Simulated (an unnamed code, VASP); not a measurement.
# AlCo: VASP beside the unnamed code, part 2 of 2

One calculation is typed for both programs; each brings its own data sets. How far apart do they land? Of the first pair: The structure shown is the end of the unnamed-code relaxation below.

VASP 6.6.1 and the unnamed code.

So far: Set-up; the unnamed code: relaxation, PBEsol; VASP: single point, PBEsol; Comparison.

### 5. VASP: zone-centre phonons, PBEsol

Level of this step: PBEsol, no spin polarisation; plane waves and PAW (Al, Co) (VASP).

Second derivatives magnify differences that forces hide, and they need a tight electronic threshold. The cell compared in this pair holds 22.48 Å³, against 22.26 Å³ for the pair before.

INCAR

```
SYSTEM = AlCo
PREC = Accurate
ENCUT = 600
EDIFF = 1E-08
NELM = 120
ISMEAR = 1
SIGMA = 0.2
LREAL = .FALSE.
ALGO = Normal
GGA = PS
NBANDS = 12
LASPH = .TRUE.
LORBIT = 11
LWAVE = .FALSE.
LCHARG = .FALSE.
ISIF = 2
IBRION = 8
GGA_COMPAT = .FALSE.
KPAR = 2
```

POSCAR

```
AlCo
1.0
    2.8222089286      0.0000000000      0.0000000000
    0.0000000000      2.8222089286      0.0000000000
    0.0000000000      0.0000000000      2.8222089286
Al Co
1 1
Direct
    0.0000000000      0.0000000000      0.0000000000
    0.5000000000      0.5000000000      0.5000000000
```

KPOINTS

```
Automatic mesh
0
Gamma
16 16 16
0 0 0
```

Potentials, in the order of the species: Al and Co (PBE family, release 64).

The run is started by

```
> mpirun -np 2 vasp_std
```

Numbers of over 12 decimals in the logs are rounded to 6 here.

The log of the run:

```text
[banner, memory and clock lines left out]
running    2 mpi-ranks, on    1 nodes
[...]
[... a notice as in an earlier step ...]

 LDA part: xc-table for (Slater+PW92), standard interpolation
 POSCAR, INCAR and KPOINTS ok, starting setup
[...]
entering main loop
       N       E                     dE             d eps       ncg     rms          rms(c)
DAV:   1     0.393873895168E+02    0.39387E+02   -0.58416E+03  4000   0.119E+03
DAV:   2    -0.132308443878E+02   -0.52618E+02   -0.48209E+02  4036   0.192E+02
DAV:   3    -0.149756651775E+02   -0.17448E+01   -0.17309E+01  4840   0.412E+01
DAV:   4    -0.150019261079E+02   -0.26261E-01   -0.26252E-01  4484   0.452E+00
[...]
DAV:  14    -0.130802197426E+02   -0.35379E-07   -0.65200E-09  2896   0.824E-04    0.179E-04
DAV:  15    -0.130802197573E+02   -0.14745E-07   -0.95230E-10  2308   0.326E-04    0.293E-05
DAV:  16    -0.130802197563E+02    0.99283E-09   -0.25642E-10  2224   0.155E-04
   1 F= -.13080220E+02 E0= -.13080812E+02  d E =0.177766E-02
[...]
RMM:  10    -0.581477971989E-02    0.30111E-07   -0.29985E-10 17326   0.512E-05    0.194E-05
RMM:  11    -0.581479668886E-02   -0.16969E-07    0.29921E-12 16974   0.163E-05    0.366E-06
RMM:  12    -0.581479339893E-02    0.32899E-08   -0.42841E-11 17011   0.687E-06    0.475E-07
 first order change of Fermi-energy   0.36386E-04
 force on displaced ion       1 direction 1 :  -7.924   0.000  -0.000
 Linear response progress:
  Degree of freedom:   2/  2
       N       E                     dE             d eps       ncg     rms          rms(c)
RMM:   1    -0.167757070488E+00   -0.16776E+00   -0.10460E-01 14511   0.259E+00
RMM:   2    -0.167487138048E+00    0.26993E-03   -0.26440E-03 14573   0.536E-01    0.168E-01
RMM:   3    -0.167406600217E+00    0.80538E-04   -0.17719E-04 15274   0.111E-01    0.101E-01
RMM:   4    -0.167771213616E+00   -0.36461E-03   -0.22557E-04 16172   0.114E-01    0.777E-03
[...]
RMM:  11    -0.167685786085E+00    0.58876E-07   -0.61389E-10 18102   0.357E-05    0.303E-06
RMM:  12    -0.167685800243E+00   -0.14158E-07   -0.59442E-10 17836   0.150E-05    0.957E-07
RMM:  13    -0.167685797033E+00    0.32106E-08   -0.66606E-10 15337   0.102E-05    0.254E-07
 first order change of Fermi-energy   0.30074E-02
 force on displaced ion       2 direction 1 :  -7.919  -0.000   0.000
 Linear response finished
```

Hardware: 2 MPI ranks of Intel Xeon 6975P-C (Granite Rapids), shared host.

OUTCAR, selected parts (step 5):

```text
  Total        0.0115064      0.0115064      0.0115064      0.0000000      0.0000000     -0.0000000
  in kB        0.8201328      0.8201328      0.8201328      0.0000000      0.0000000     -0.0000000
  external PRESSURE =       0.8201328 kB  Pullay stress =       0.0000000 kB

 POSITION                                       TOTAL-FORCE (eV/Angst)
 -----------------------------------------------------------------------------------
      0.00000      0.00000      0.00000         0.000000      0.000000      0.000000
      1.41110      1.41110      1.41110         0.000000      0.000000      0.000000
 -----------------------------------------------------------------------------------
    total drift:                                0.000000     -0.000000     -0.000000

[... 2 further parts left out ...]
```

### 6. The unnamed code: zone-centre phonons, PBEsol

The same cell, functional, mesh and smearing now go to the unnamed code, which takes its cutoff from its data sets.

The cell is taken from a series of runs on this material, whose earlier steps may have relaxed, scaled, displaced or heated it; both programs get it as it stands.

input.yaml

```yaml
crystal:
  lattice:
    - [2.8222089286, 0.0, 0.0]
    - [0.0, 2.8222089286, 0.0]
    - [0.0, 0.0, 2.8222089286]
  atoms:
    - { symbol: Al, position: [0.0, 0.0, 0.0] }
    - { symbol: Co, position: [0.5, 0.5, 0.5] }
kpoints:
  mp_grid: { grid: [16, 16, 16] }
hamiltonian:
  xc: pbesol
  pseudopotentials: { kind: paw, paw: { folder: soft_1 }, xc_functional: pbe }
scf:
  occupations: { method: methfessel_paxton, width: 0.2 }
output:
  eigenvalues: true
phonons:
  method: dfpt
```

The run is started by

```
> dft run input.yaml --threads 4 --pin off --max-ram 10240MiB --backend cpu --events-out ev --progress --plain --runs-dir out
```

The log of the run:

```text
[...]
Crystal: 2 atoms, lattice volume = 22.479 Å³
Basis set: ecut = 420 eV, 461 PW (Γ), exchange–correlation on 40×40×40 points (8 copies of the dense FFT grid, shifted against one another)
Bands: 14, of which v1, the nominal top of the filled ones, is band 10 counted from 1 (9 counted from 0)
Symmetry: 48 space group operations
k-points: 405 of 4096 (irreducible under 8 space group operations, time reversal used)
[...]
k mesh reduced under 8 symmetry operations, with k and −k counted as one. Each operation leaves every solved perturbation unchanged. A smaller set is not used because it would not reduce the number of displacements times k-points to solve
  ASR residual: 2.111e-5 → 0.000e0 eV/Å²; symmetrization residual: 2.439e-6 eV/Å²
  ASR residual per site (eV/Å²): 3.63e-6 2.11e-5
  Γ frequencies (cm⁻¹): 0.00 0.00 0.00 339.92 339.92 339.92
  non-analytic LO–TO correction: not included (Born effective charges unavailable; polar crystals: no LO–TO splitting at Γ)
[key lines of the parts left out:]
SCF converged after 9 iterations
Free energy (F): -5618.777913 eV
Fermi energy:    14.862562 eV
```

Elapsed: 7.2 s, on 4 threads of Arm Neoverse V2, shared host; peak memory 0.64 GiB.

### 7. Side by side

What differs besides the data sets and the points named for the pairs above, as far as they apply: the data sets hold 20 valence electrons in the unnamed code (on its PAW soft_1 files) and 12 in VASP. Total energies have different zeros and are not compared.

Compared:

```csv
quantity,unnamed code,VASP,difference
optical mode 1 to 3 (cm⁻¹),339.9,341.2,-0.37 %
```

Modes are paired by rising frequency, not by their patterns, so a pair may set unlike modes beside each other; they are those without the splitting of longitudinal modes.

### 8. Results

```yaml
difference_in_pressure_single_point_pbesol: -0.11 GPa
r_m_s_difference_of_the_optical_zone_centre_modes_each_program_s_sorted_by_frequency_zone_centre_phonons_pbesol: 1.3 cm⁻¹
```

What this shows: The difference in pressure is -0.11 GPa (single point, PBEsol), within the 1 GPa picked in this series as the mark of a large difference. The data sets hold unlike numbers of valence electrons (20 in the unnamed code and 12 in VASP), so part of the differences may come from the potentials. How closely two codes agree says nothing of how well the functional describes the real material.

[Lines on the potential files, build, host, timing and source positions are cut from VASP's logs without a mark.]

[Logs are printed without paths, hosts, clocks, repeated set-up lines and the standing remarks that a program may print on its own settings, such as how far it seeks lower states.]

[Hosts, paths, dates, database ids (printed as entryN), source tags and the programs' standing remarks are cut or masked in the printed files.]

[VASP runs that did not converge can be left out without a line of their own.]
